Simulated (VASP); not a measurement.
# Zn14Sn (a cell with a defect) in VASP: single point with PBE

Aim: the single point of Zn14Sn (a cell with a defect) with PBE.

Everything below comes from runs of VASP 6.6.1. Logs are shortened: lines on timing, memory, paths and dates and some standing lists are left out, and cuts for length are marked.

**1. The cell of the first run**

The cell holds a defect, 15 atoms: a = 6.805 Å, b = 6.805 Å, c = 6.805 Å, α = 109.47°, β = 109.47°, γ = 109.47°.

**2. Single point, PBE**

File INCAR:

```
  PREC = Accurate
  ENCUT = 520
  EDIFF = 1E-6
  ISMEAR = 0
  SIGMA = 0.1
  LREAL = Auto
  LASPH = True
  NELM = 100
  ALGO = Normal
  ISIF = 2
  LWAVE = False
  LCHARG = True
  GGA = PE
  LELF = True
  LVHAR = True
  NBANDS = 104
  LUSENCCL = False
```

File KPOINTS:

```
Automatic mesh
0
Gamma
  4 4 4
  0.5 0.5 0.5
```

File POSCAR:

```
Zn14Sn
1.0
   -3.9288069975     -3.9288069975     -3.9288069975
   -3.9288069975      3.9288069975      3.9288069975
    3.9288069975      3.9288069975     -3.9288069975
Sn Zn
1 14
Direct
    0.7500000641      0.1249997774      0.1250001592
    0.5064632855      0.0032315153      0.5032315156
    0.2800268633      0.0224742524      0.7575524840
    0.7500000641      0.4760265651      0.7739736266
    0.4879959747      0.2901228034      0.2901228034
    0.2199731370      0.2275258114      0.4924474532
   -0.0064634124      0.2467681667      0.7467681670
    0.0120038984     -0.0401228668     -0.0401228668
    0.7499999368      0.7739733721      0.4760264378
    0.4879959747      0.6978731716      0.6978731716
    0.5064632855      0.5032317702      0.0032317698
    0.2199731370      0.4924474532      0.2275258114
    0.0120038984      0.5521267656      0.5521267656
    0.2800268633      0.7575526112      0.0224741251
   -0.0064634124      0.7467684215      0.2467684212
```

Potentials or basis: VASP PAW PBE potentials, release 64 (Sn_d, Zn).

Command:

```bash
> cat potpaw_PBE.64/Sn_d/POTCAR potpaw_PBE.64/Zn/POTCAR > POTCAR
> mpirun -np 1 vasp_std > vasp.out
```

OUTCAR:

```text
PREC = Accurate
   ENCUT = 520
   EDIFF = 1E-6
   ISMEAR = 0
   LREAL = Auto
   LASPH = True
   NELM = 100
   ISIF = 2
   GGA = PE

 ion  position               nearest neighbor table
   1  0.750  0.125  0.125-   8 2.74  10 2.74  13 2.74   5 2.74   6 3.00  14 3.00  12 3.00   3 3.00

   2  0.506  0.003  0.503-   9 2.64   4 2.64  14 2.67   3 2.67   7 2.71  10 2.80   5 2.80  12 2.85
                             6 2.85  15 2.85
   3  0.280  0.022  0.758-   6 2.63  13 2.64   8 2.64   2 2.67  11 2.67  15 2.85   7 2.85  14 2.94
                             9 2.95  10 2.99   5 2.99   1 3.00
   4  0.750  0.476  0.774-  15 2.64  11 2.64   7 2.64   2 2.64   8 2.73  13 2.73  10 2.73   5 2.73
                            14 2.95   6 2.95
   5  0.488  0.290  0.290-  12 2.64   6 2.64   9 2.73   4 2.73   8 2.74   1 2.74  11 2.80   2 2.80
                            13 2.91  14 2.99   3 2.99
   6  0.220  0.228  0.492-   3 2.63  10 2.64   5 2.64   7 2.67  15 2.67  11 2.85   2 2.85  12 2.94
                             4 2.95  13 2.99   8 2.99   1 3.00
   7  0.994  0.247  0.747-   9 2.64   4 2.64   6 2.67  12 2.67   2 2.71   8 2.80  13 2.80   3 2.85
                            14 2.85  11 2.85
   8  0.012  0.960  0.960-  14 2.64   3 2.64   4 2.73   9 2.73   5 2.74   1 2.74   7 2.80  15 2.80
                            10 2.91  12 2.99   6 2.99
   9  0.750  0.774  0.476-  15 2.64  11 2.64   2 2.64   7 2.64  13 2.73   5 2.73   8 2.73  10 2.73
                            12 2.95   3 2.95
  10  0.488  0.698  0.698-  12 2.64   6 2.64   9 2.73   4 2.73  13 2.74   1 2.74   2 2.80  11 2.80
                             8 2.91  14 2.99   3 2.99
  11  0.506  0.503  0.003-   9 2.64   4 2.64  14 2.67   3 2.67  15 2.71   5 2.80  10 2.80  12 2.85
                             6 2.85   7 2.85
  12  0.220  0.492  0.228-  14 2.63  10 2.64   5 2.64  15 2.67   7 2.67   2 2.85  11 2.85   6 2.94
                             9 2.95  13 2.99   8 2.99   1 3.00
  13  0.012  0.552  0.552-  14 2.64   3 2.64   9 2.73   4 2.73  10 2.74   1 2.74  15 2.80   7 2.80
                             5 2.91  12 2.99   6 2.99
  14  0.280  0.758  0.022-  12 2.63  13 2.64   8 2.64  11 2.67   2 2.67   7 2.85  15 2.85   3 2.94
                             4 2.95  10 2.99   5 2.99   1 3.00
  15  0.994  0.747  0.247-   9 2.64   4 2.64   6 2.67  12 2.67  11 2.71  13 2.80   8 2.80   3 2.85
                            14 2.85   2 2.85

  LATTYP: Found a body centered cubic cell.
 ALAT       =     7.8576139950

  Lattice vectors:

 A1 = (  -3.9288069975,  -3.9288069975,  -3.9288069975)
 A2 = (  -3.9288069975,   3.9288069975,   3.9288069975)
 A3 = (   3.9288069975,   3.9288069975,  -3.9288069975)

Analysis of symmetry for initial positions (statically):
[... 165 lines left out ...]
  Fermi-wavevector in a.u.,A,eV,Ry     =   1.487595  2.811146 30.108846  2.212938
  Thomas-Fermi vector in A             =   2.600736
   LORBIT       =      0    0 simple, 1 ext, 2 COOP (PROOUT), +10 PAW based schemes
   GGA     = PE    functional components
   LHFCALC =     F    Hartree Fock is set to
   AEXX    =    0.0000 exact exchange contribution
   IVDW    =     0    specifies the selected vdW correction
   LEPSILON=     F    determine dielectric tensor
   LRPA    =     F    only Hartree local field effects (RPA)
 non-spin polarized calculation
 Gauss-broadening in eV      SIGMA  =   0.10
  energy-cutoff  :      520.00
  volume of cell :      242.57
 maximum number of plane-waves:      6564
 NGX is ok and might be reduce to    54
   NGX = 25   NGY = 25   NGZ = 25

 number of electron     182.0000013 magnetization

 Free energy of the ion-electron system (eV)
  ---------------------------------------------------
  ext. energy  EPLUGINS =         0.00000000
  ---------------------------------------------------
  free energy    TOTEN  =       -18.07320907 eV

  energy without entropy =      -18.05333489  energy(sigma->0) =      -18.06327198

 E-fermi :   3.5275     XC(G=0): -11.3484

 val. band max:        3.5140657314   @ k =   0.1250  -0.3750  -0.3750
 cond. band min:       3.5441066697   @ k =   0.1250  -0.3750  -0.3750
 fundamental gap:      0.0300409383
 Fermi energy:         3.5275358179

 k-point     1 :       0.1250    0.1250    0.1250
  band No.  band energies     occupation
      1     -17.9797      2.00000
      2     -17.9754      2.00000
      3     -17.9692      2.00000
      4     -17.9492      2.00000
      5     -17.9425      2.00000
      6      -6.4678      2.00000
[... 1579 lines left out ...]
    102       6.8611      0.00000
    103       7.0409      0.00000
 [bands above 103 left out]

------------------------ aborting loop because EDIFF is reached ----------------------------------------

  FORCE on cell =-STRESS in cart. coord.  units (eV):
  Direction    XX          YY          ZZ          XY          YZ          ZX
  --------------------------------------------------------------------------------------
  -------------------------------------------------------------------------------------
  Total        2.1546415      4.6373717      2.1546415      0.0000000     -0.0000000      0.9401225
  in kB       14.2312657     30.6295358     14.2312657      0.0000000     -0.0000000      6.2094473
  external PRESSURE =      19.6973558 kB  Pullay stress =       0.0000000 kB

 VOLUME and BASIS-vectors are now :
 -----------------------------------------------------------------------------
  energy-cutoff  :      520.00
  volume of cell :      242.57
      direct lattice vectors                 reciprocal lattice vectors
    -3.928806998 -3.928806998 -3.928806998    -0.127265096  0.000000000 -0.127265096
    -3.928806998  3.928806998  3.928806998    -0.127265096  0.127265096  0.000000000
     3.928806998  3.928806998 -3.928806998     0.000000000  0.127265096 -0.127265096

 POSITION                                       TOTAL-FORCE (eV/Angst)
 -----------------------------------------------------------------------------------
     -2.94660     -1.96440     -2.94661        -0.000000     -0.000000     -0.000000
     -0.02539     -0.00000     -3.95420         0.003110     -0.000000      0.003110
      1.78781      1.96440     -3.98815         0.005540     -0.000000     -0.010258
     -1.77603      1.96440     -4.11718        -0.007688     -0.000000      0.007688
     -1.91724      0.36243     -1.91724         0.002372     -0.001625      0.002372
      0.17659      1.96440     -1.90506        -0.005540      0.000000      0.010258
     -1.93901     -0.00000     -5.86782        -0.003110      0.000000     -0.003110
     -0.04716      7.49518     -0.04716        -0.002372      0.001625     -0.002372
     -4.11718      1.96440     -1.77603         0.007688     -0.000000     -0.007688
     -1.91724      3.56638     -1.91724         0.002372      0.001625      0.002372
     -3.95420      0.00000     -0.02539         0.003110     -0.000000      0.003110
     -1.90506      1.96440      0.17659         0.010258      0.000000     -0.005540
     -0.04716      4.29124     -0.04716        -0.002372     -0.001625     -0.002372
     -3.98815      1.96440      1.78781        -0.010258     -0.000000      0.005540
     -5.86782      0.00000     -1.93901        -0.003110      0.000000     -0.003110
 -----------------------------------------------------------------------------------
    total drift:                                0.001325     -0.001059     -0.002938

  FREE ENERGIE OF THE ION-ELECTRON SYSTEM (eV)
  ---------------------------------------------------
  free  energy   TOTEN  =       -18.0732090747 eV

  energy  without entropy=      -18.0533348898  energy(sigma->0) =      -18.06327198
```

OSZICAR:

```text
N       E                     dE             d eps       ncg     rms          rms(c)
DAV:   1     0.169763509427E+04    0.16976E+04   -0.83150E+04  3120   0.278E+03
DAV:   2     0.211281215563E+03   -0.14864E+04   -0.14584E+04  3120   0.655E+02
DAV:   3    -0.787906483574E+01   -0.21916E+03   -0.21411E+03  3152   0.210E+02
DAV:   4    -0.194671143083E+02   -0.11588E+02   -0.11416E+02  3432   0.528E+01
DAV:   5    -0.196372255804E+02   -0.17011E+00   -0.16972E+00  3376   0.563E+00    0.105E+01
DAV:   6    -0.181494918019E+02    0.14877E+01   -0.85542E+00  3688   0.257E+01    0.811E+00
DAV:   7    -0.181042757728E+02    0.45216E-01   -0.55931E-01  3328   0.612E+00    0.427E+00
DAV:   8    -0.180775197997E+02    0.26756E-01   -0.12473E-01  3576   0.726E+00    0.675E-01
DAV:   9    -0.180730073770E+02    0.45124E-02   -0.28867E-02  3496   0.418E+00    0.180E-01
DAV:  10    -0.180729523656E+02    0.55011E-04   -0.11219E-02  4408   0.917E-01    0.871E-02
DAV:  11    -0.180732033294E+02   -0.25096E-03   -0.28409E-03  3280   0.606E-01    0.548E-02
DAV:  12    -0.180732209439E+02   -0.17614E-04   -0.38421E-04  3488   0.377E-01    0.324E-02
DAV:  13    -0.180732079532E+02    0.12991E-04   -0.12608E-04  3672   0.249E-01    0.122E-02
DAV:  14    -0.180732072682E+02    0.68503E-06   -0.31463E-05  3904   0.135E-01    0.678E-03
DAV:  15    -0.180732090827E+02   -0.18146E-05   -0.37399E-05  3544   0.104E-01    0.518E-03
DAV:  16    -0.180732090747E+02    0.79945E-08   -0.41765E-06  2880   0.119E-02
   1 F= -.18073209E+02 E0= -.18063272E+02  d E =-.198742E-01
```

stdout:

```text
Offloading initialized ...    1 GPUs detected
 POSCAR found type information on POSCAR SnZn
 POSCAR found :  2 types and      15 ions
 scaLAPACK will be used selectively (only on CPU)
 LDA part: xc-table for (Slater+PW92), standard interpolation
 POSCAR, INCAR and KPOINTS ok, starting setup
 FFT: planning ... GRIDC
 FFT: planning ... GRID_SOFT
 FFT: planning ... GRID
 WAVECAR not read
 entering main loop
```

Run time: 5.5 min. Hardware: 1 × NVIDIA H100 80GB with 1 thread of AMD EPYC 7R13 (Zen 3), shared host; peak memory 1.6 GiB.

What came out:

```
Free energy            : -18.0732 eV
Pressure               : 2.0 GPa
Largest force          : 0.012 eV/Å
Band gap on the k mesh : zero (bands 91 and 92 overlap by 0.65 eV)
```

Forces in eV/Å, atoms in the order of the input:
```
Sn   0.000  0.000  0.000
Zn   0.003  0.000  0.003
Zn   0.006  0.000 -0.010
Zn  -0.008  0.000  0.008
Zn   0.002 -0.002  0.002
Zn  -0.006  0.000  0.010
Zn  -0.003  0.000 -0.003
Zn  -0.002  0.002 -0.002
Zn   0.008  0.000 -0.008
Zn   0.002  0.002  0.002
Zn   0.003  0.000  0.003
Zn   0.010  0.000 -0.006
Zn  -0.002 -0.002 -0.002
Zn  -0.010  0.000  0.006
Zn  -0.003  0.000 -0.003
```

Stress tensor (GPa, compression positive):
```
1.42 0.00 0.62
0.00 3.06 0.00
0.62 0.00 1.42
```

Levels at points of the mesh, in eV from the Fermi level:
```
           k point  band 89  band 90  band 91  band 92  band 93  band 94
(0.12, 0.12, 0.12)    -1.68    -1.58    -1.36     0.45     0.86     1.17
```

Caveat: spin-orbit coupling is left out, which moves the levels of the heavy elements.

The gap in the log of VASP goes by the Fermi energy; the results here count the filled bands.